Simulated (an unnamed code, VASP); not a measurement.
# LiC in two plane-wave programs, part 2 of 2

Wanted: the spread between two codes on one cell, functional and k mesh. Of the first pair: The structure shown is the start of the unnamed-code relaxation below; VASP solves that cell, so the two are compared at the walk's first step.

VASP 6.6.1 and the unnamed code.

So far. Step 3 (VASP: single point, HSE06, start cell, pair 1): The run ends at a pressure of 0.95 GPa, with forces up to 2.1 eV/Å.

**4. Comparison**

Known differences besides the potentials themselves: exact exchange at q = 0 is treated differently, which shows on coarse meshes; VASP keeps PBE cores, the unnamed code makes them for the functional; the cutoff is 420 eV in the unnamed code and 650 eV in VASP; VASP takes a coarser grid for exact exchange (PRECFOCK = Fast). Total energies have different zeros and are not compared.

Forces (eV/Å; atoms numbered as in POSCAR):

```
atom       unnamed x, y, z          VASP x, y, z
 Li1   0.000, 0.000, 0.028   0.000, 0.000, 0.026
 Li2  0.000, 0.000, -0.028  0.000, 0.000, -0.026
  C3   0.000, 1.901, 0.000   0.000, 2.062, 0.000
  C4  0.000, -1.901, 0.000  0.000, -2.062, 0.000
```

The forces differ by 66 meV/Å r.m.s., which is 7.8 % of the r.m.s. force of 0.842 eV/Å (both taken over all components).

**5. The unnamed code: relaxation, HSE06**

This run makes the geometry at which the two programs are then compared. The cell compared in this pair holds 46.39 Å³, against 47.94 Å³ for the pair before.

The structure compared here is the end of the unnamed-code relaxation.

This is the run of step 2 again, met here at its other cell.

**6. VASP: single point, HSE06, relaxed cell, pair 2**

The same cell, functional, mesh and smearing now go to VASP, with its own data sets.

The run reads the wave functions of an earlier VASP run, which isn't shown here.

Contents of INCAR:

```
SYSTEM = LiC
PREC = Accurate
ENCUT = 650
EDIFF = 1E-06
NELM = 100
ISMEAR = 0
SIGMA = 0.02
LREAL = .FALSE.
ALGO = Normal
LHFCALC = .TRUE.
AEXX = 0.25
GGA = PE
HFSCREEN = 0.208
LASPH = .TRUE.
NBANDS = 13
PRECFOCK = Fast
LORBIT = 11
LWAVE = .FALSE.
LCHARG = .FALSE.
KPAR = 8
ISIF = 2
```

Contents of POSCAR:

```
LiC
1.0
   -1.8061199808      2.4036791099      2.6712581588
    1.8061199808     -2.4036791099      2.6712581588
    1.8061199808      2.4036791099     -2.6712581588
Li C
2 2
Direct
    0.7379846599      0.2379846599      0.5000000000
    0.2620153401      0.7620153401      0.5000000000
    0.1296196060      0.0000000000      0.1296196060
    0.8703803940      0.0000000000      0.8703803940
```

Contents of KPOINTS:

```
Automatic mesh
0
Gamma
6 6 6
0 0 0
```

PAW data sets: Li_sv and C (PBE family, release 64).

Started as:

```bash
$ mpirun -np 8 vasp_std
```

Numbers of over 12 decimals in the logs are rounded to 6 here.

The log of the run:

```text
[banner, memory and clock lines left out]
running    8 mpi-ranks, on    1 nodes
[...]
[... a notice as in an earlier step ...]

 LDA part: xc-table for (Slater+PW92), standard interpolation
 found WAVECAR, reading the header
 POSCAR, INCAR and KPOINTS ok, starting setup
[...]
reading WAVECAR
 the WAVECAR file was read successfully
 initial charge from wavefunction
 entering main loop
       N       E                     dE             d eps       ncg     rms          rms(c)
DAV:   1    -0.251612518446E+02   -0.25161E+02   -0.39101E-01  1221   0.566E+00    0.597E-01
DAV:   2    -0.251636169963E+02   -0.23652E-02   -0.14402E-02  1739   0.103E+00    0.377E-01
DAV:   3    -0.251631021389E+02    0.51486E-03   -0.11375E-03  1684   0.291E-01    0.206E-01
DAV:   4    -0.251629465544E+02    0.15558E-03   -0.15351E-04  1602   0.106E-01    0.112E-01
DAV:   5    -0.251628959260E+02    0.50628E-04   -0.58833E-05  1917   0.588E-02    0.625E-02
DAV:   6    -0.251628811095E+02    0.14817E-04   -0.12044E-05  1969   0.294E-02    0.358E-02
DAV:   7    -0.251628777077E+02    0.34018E-05   -0.35455E-06  1486   0.162E-02    0.205E-02
DAV:   8    -0.251628772457E+02    0.46193E-06   -0.11138E-06  1079   0.996E-03
   1 F= -.25162877E+02 E0= -.25162877E+02  d E =-.176528E-26
```

Hardware: 8 MPI ranks of Intel Xeon 6975P-C (Granite Rapids), shared host.

OUTCAR, selected parts (step 6):

```text
  Total       -0.0862740      0.0730198     -0.0805405      0.0000000      0.0000000      0.0000000
  in kB       -2.9798306      2.5220412     -2.7818004      0.0000000      0.0000000      0.0000000
  external PRESSURE =      -1.0798633 kB  Pullay stress =       0.0000000 kB

 POSITION                                       TOTAL-FORCE (eV/Angst)
 -----------------------------------------------------------------------------------
      0.00000      2.40368      1.27144         0.000000     -0.000000     -0.001339
      1.80612      0.00000      1.39982        -0.000000     -0.000000      0.001339
      0.00000      0.62313      0.00000        -0.000000      0.145045      0.000000
      0.00000      4.18423      0.00000         0.000000     -0.145045     -0.000000
 -----------------------------------------------------------------------------------
    total drift:                               -0.000000      0.000000      0.000000

  FREE ENERGIE OF THE ION-ELECTRON SYSTEM (eV)
  ---------------------------------------------------
  free  energy   TOTEN  =       -25.1628772457 eV

  energy  without entropy=      -25.1628772457  energy(sigma->0) =      -25.16287725

[... 1 part as in an earlier step ...]

[... 2 further parts left out ...]
[key lines of the parts left out:]
E-fermi :  -0.9400
```

The run ends at a pressure of -0.11 GPa, with forces up to 0.15 eV/Å.

**7. Differences**

What differs besides the data sets and the points named for the pairs above, as far as they apply: the unnamed code's pressure holds a Pulay correction, VASP's none. Total energies have different zeros and are not compared.

The two programs side by side:

```
              quantity  unnamed  VASP  difference
        pressure (GPa)    0.00  -0.11       +0.11
gap on the k mesh (eV)   4.753  4.762      -0.009
```

Forces (eV/Å; atoms numbered as in POSCAR):

```
atom       unnamed x, y, z          VASP x, y, z
 Li1   0.000, 0.000, 0.000  0.000, 0.000, -0.001
 Li2   0.000, 0.000, 0.000   0.000, 0.000, 0.001
  C3  0.000, -0.001, 0.000   0.000, 0.145, 0.000
  C4   0.000, 0.001, 0.000  0.000, -0.145, 0.000
```

The forces differ by 60 meV/Å r.m.s., where the r.m.s. force is 0.000 eV/Å in the unnamed code and 0.059 eV/Å in VASP: the atoms lie near their places of rest in the unnamed code, so a percentage would say little (all taken over all components). A gap on the mesh is an upper bound, since the band edges may lie between its points.

**8. Outcome**

| Quantity | Value |
| --- | --- |
| r.m.s. force difference (single point, HSE06, start cell, pair 1) | 7.8 % of the r.m.s. force |
| r.m.s. force difference (single point, HSE06, relaxed cell, pair 2) | 60 meV/Å |

The r.m.s. force difference is 60 meV/Å (single point, HSE06, relaxed cell, pair 2), beyond the 12 meV/Å picked in this series as the mark of a large difference. What causes the difference of the single point, HSE06, start cell, pair 1 pair stays open here. What causes the difference of the single point, HSE06, relaxed cell, pair 2 pair stays open here. Such differences can come from data sets, numerical settings and the points named under the comparisons, not from the functional's error against experiment.

[Lines on the potential files, build, host, timing and source positions are cut from VASP's logs without a mark.]

[Logs are printed without paths, hosts, clocks, repeated set-up lines and the standing remarks that a program may print on its own settings, such as how far it seeks lower states.]

[Hosts, paths, dates, database ids (printed as entryN), source tags and the programs' standing remarks are cut or masked in the printed files.]

[VASP runs that did not converge can be left out without a line of their own.]
